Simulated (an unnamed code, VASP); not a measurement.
# Ge3N4 (P31c) in two plane-wave programs, part 3 of 3

Aim: how closely do two programs agree when they are given the same cell, functional and k mesh? Of the first pair: The structure shown is the start of the unnamed-code relaxation below; VASP solves that cell, so the two are compared at the walk's first step.

VASP 6.6.1 and the unnamed code.

So far. Step 4 (Differences): The forces differ by 6.8 meV/Å r.m.s., which is 28.7 % of the r.m.s. force of 0.024 eV/Å (both taken over all components). Step 5 (unnamed code: relaxation, PBEsol): This is the run of step 2 again, met here at its other cell.

**6. VASP: single point, PBEsol, relaxed cell, pair 2**

Level of this step: PBEsol; plane waves and PAW (Ge_d, N) (VASP).

The same cell, functional, mesh and smearing now go to VASP, with its own data sets.

Input file INCAR:

```
SYSTEM = Ge3N4
PREC = Accurate
ENCUT = 600
EDIFF = 1E-06
NELM = 120
ISMEAR = -1
SIGMA = 0.01
LREAL = .FALSE.
ALGO = Normal
GGA = PS
NBANDS = 144
LORBIT = 11
LWAVE = .FALSE.
LCHARG = .FALSE.
ISIF = 2
LASPH = .TRUE.
GGA_COMPAT = .FALSE.
EFERMI = MIDGAP
KPAR = 4
```

Input file POSCAR:

```
Ge3N4
1.0
    8.2309951831      0.0000000000      0.0000000000
   -4.1154975916      7.1282509270      0.0000000000
    0.0000000000      0.0000000000      5.9513963068
Ge N
12 16
Direct
    0.1678743053      0.2533539230      0.0238812436
    0.4892315164      0.5720078517      0.7270247788
    0.2533539230      0.1678743053      0.5238812436
    0.0827763353      0.5107684836      0.7270247788
    0.9172236647      0.4279921483      0.2270247788
    0.8321256947      0.0854796177      0.5238812436
    0.7466460770      0.9145203823      0.0238812436
    0.5107684836      0.0827763353      0.2270247788
    0.4279921483      0.9172236647      0.7270247788
    0.9145203823      0.7466460770      0.5238812436
    0.5720078517      0.4892315164      0.2270247788
    0.0854796177      0.8321256947      0.0238812436
    0.6793611857      0.9962678340      0.7701727216
    0.0037321660      0.6830933517      0.7701727216
    0.6125841718      0.6568051640      0.9991170464
    0.0442209922      0.3874158282      0.9991170464
    0.3206388143      0.3169066483      0.2701727216
    0.9557790078      0.3431948360      0.4991170464
    0.6830933517      0.0037321660      0.2701727216
    0.0000000000      0.0000000000      0.0249575174
    0.3431948360      0.9557790078      0.9991170464
    0.3169066483      0.3206388143      0.7701727216
    0.9962678340      0.6793611857      0.2701727216
    0.6568051640      0.6125841718      0.4991170464
    0.0000000000      0.0000000000      0.5249575174
    0.6666666667      0.3333333333      0.1644611215
    0.3874158282      0.0442209922      0.4991170464
    0.3333333333      0.6666666667      0.6644611215
```

Input file KPOINTS:

```
Automatic mesh
0
Gamma
4 4 5
0 0 0
```

PAW data sets: Ge_d and N (PBE family, release 64).

On the command line:

```sh
> mpirun -np 4 vasp_std
```

Log:

```text
[banner, memory and clock lines left out]
running    4 mpi-ranks, on    1 nodes
[...]
[... a notice as in an earlier step ...]

 [... a notice as in an earlier step ...]

 LDA part: xc-table for (Slater+PW92), standard interpolation
 POSCAR, INCAR and KPOINTS ok, starting setup
[...]
entering main loop
       N       E                     dE             d eps       ncg     rms          rms(c)
DAV:   1     0.572571545317E+04    0.57257E+04   -0.95204E+04  5272   0.495E+03
DAV:   2     0.136052202618E+04   -0.43652E+04   -0.40998E+04  4040   0.154E+03
DAV:   3     0.153523371826E+02   -0.13452E+04   -0.12790E+04  4240   0.395E+02
DAV:   4    -0.215034463709E+03   -0.23039E+03   -0.22564E+03  4544   0.170E+02
[...]
DAV:  15    -0.201658479415E+03   -0.60234E-05   -0.19334E-05  5064   0.234E-02    0.354E-03
DAV:  16    -0.201658480773E+03   -0.13582E-05   -0.44695E-06  3944   0.258E-02    0.261E-03
DAV:  17    -0.201658480542E+03    0.23119E-06   -0.75640E-07  2664   0.133E-02
   1 F= -.20165848E+03 E0= -.20165848E+03  d E =0.000000E+00
```

Hardware: 4 MPI ranks of AMD EPYC 7R43 (Zen 3), shared host.

OUTCAR, selected parts (step 6):

```text
  Total       -1.3096610     -1.3096610     -1.3524452      0.0000000     -0.0000000      0.0000000
  in kB       -6.0091811     -6.0091811     -6.2054898      0.0000000     -0.0000000      0.0000000
  external PRESSURE =      -6.0746173 kB  Pullay stress =       0.0000000 kB

 POSITION                                       TOTAL-FORCE (eV/Angst)
 -----------------------------------------------------------------------------------
      0.33910      1.80597      0.14213         0.009720      0.001763      0.003000
      1.67277      4.07742      4.32681        -0.000249     -0.003505     -0.003344
      1.39447      1.19665      3.11782        -0.003334      0.009300      0.003000
     -1.42073      3.64089      4.32681        -0.002911      0.001969     -0.003344
      5.78826      3.05084      1.35111        -0.000249      0.003505     -0.003344
      6.49743      0.60932      3.11782        -0.006387     -0.007537      0.003000
      2.38193      6.51893      0.14213        -0.006387      0.007537      0.003000
      3.86347      0.59005      1.35111         0.003160     -0.001537     -0.003344
     -0.25203      6.53820      4.32681         0.003160      0.001537     -0.003344
      4.45459      5.32228      3.11782         0.009720     -0.001763      0.003000
      2.69476      3.48737      1.35111        -0.002911     -0.001969     -0.003344
     -2.72103      5.93160      0.14213        -0.003334     -0.009300      0.003000
      1.49168      7.10165      4.58360         0.008405     -0.010678     -0.010538
     -2.78055      4.86926      4.58360         0.005045      0.012619     -0.010538
[...]
-----------------------------------------------------------------------------------
    total drift:                               -0.000005     -0.000009      0.000674

  FREE ENERGIE OF THE ION-ELECTRON SYSTEM (eV)
  ---------------------------------------------------
  free  energy   TOTEN  =      -201.6584805415 eV

  energy  without entropy=     -201.6584805415  energy(sigma->0) =     -201.65848054

[... 1 part as in an earlier step ...]

[... 2 further parts left out ...]
[key lines of the parts left out:]
E-fermi :   5.8692
```

The run ends at a pressure of -0.61 GPa, with forces up to 0.029 eV/Å.

**7. Differences**

What differs besides the data sets and the points named for the pairs above, as far as they apply: the cutoff is 420 eV in the unnamed code and 600 eV in VASP; the unnamed code's pressure holds a Pulay correction, VASP's none. Total energies have different zeros and are not compared.

Both answers:

| quantity | unnamed code | VASP | difference |
| --- | --- | --- | --- |
| pressure (GPa) | 0.00 | -0.61 | +0.60 |
| gap on the k mesh (eV) | 2.186 | 2.208 | -0.022 |

The largest component of a force difference here is 29 meV/Å. A gap on the mesh is an upper bound, since the band edges may lie between its points.

**8. What came out**

| Item | Value |
| --- | --- |
| r.m.s. force difference (single point, PBEsol, start cell, pair 1) | 6.8 meV/Å |
| difference in gap on the k mesh (single point, PBEsol, relaxed cell, pair 2) | -0.022 eV |
| r.m.s. force difference (single point, PBEsol, relaxed cell, pair 2) | 6.8 meV/Å |
| difference in pressure (single point, PBEsol, relaxed cell, pair 2) | 0.60 GPa |

In words: The difference in pressure is 0.60 GPa (single point, PBEsol, relaxed cell, pair 2), within the 1 GPa picked in this series as the mark of a large difference. How closely two codes agree says nothing of how well the functional describes the real material.

[Lines on the potential files, build, host, timing and source positions are cut from VASP's logs without a mark.]

[Logs are printed without paths, hosts, clocks, repeated set-up lines and the standing remarks that a program may print on its own settings, such as how far it seeks lower states.]

[Hosts, paths, dates, database ids (printed as entryN), source tags and the programs' standing remarks are cut or masked in the printed files.]

[VASP runs that did not converge can be left out without a line of their own.]
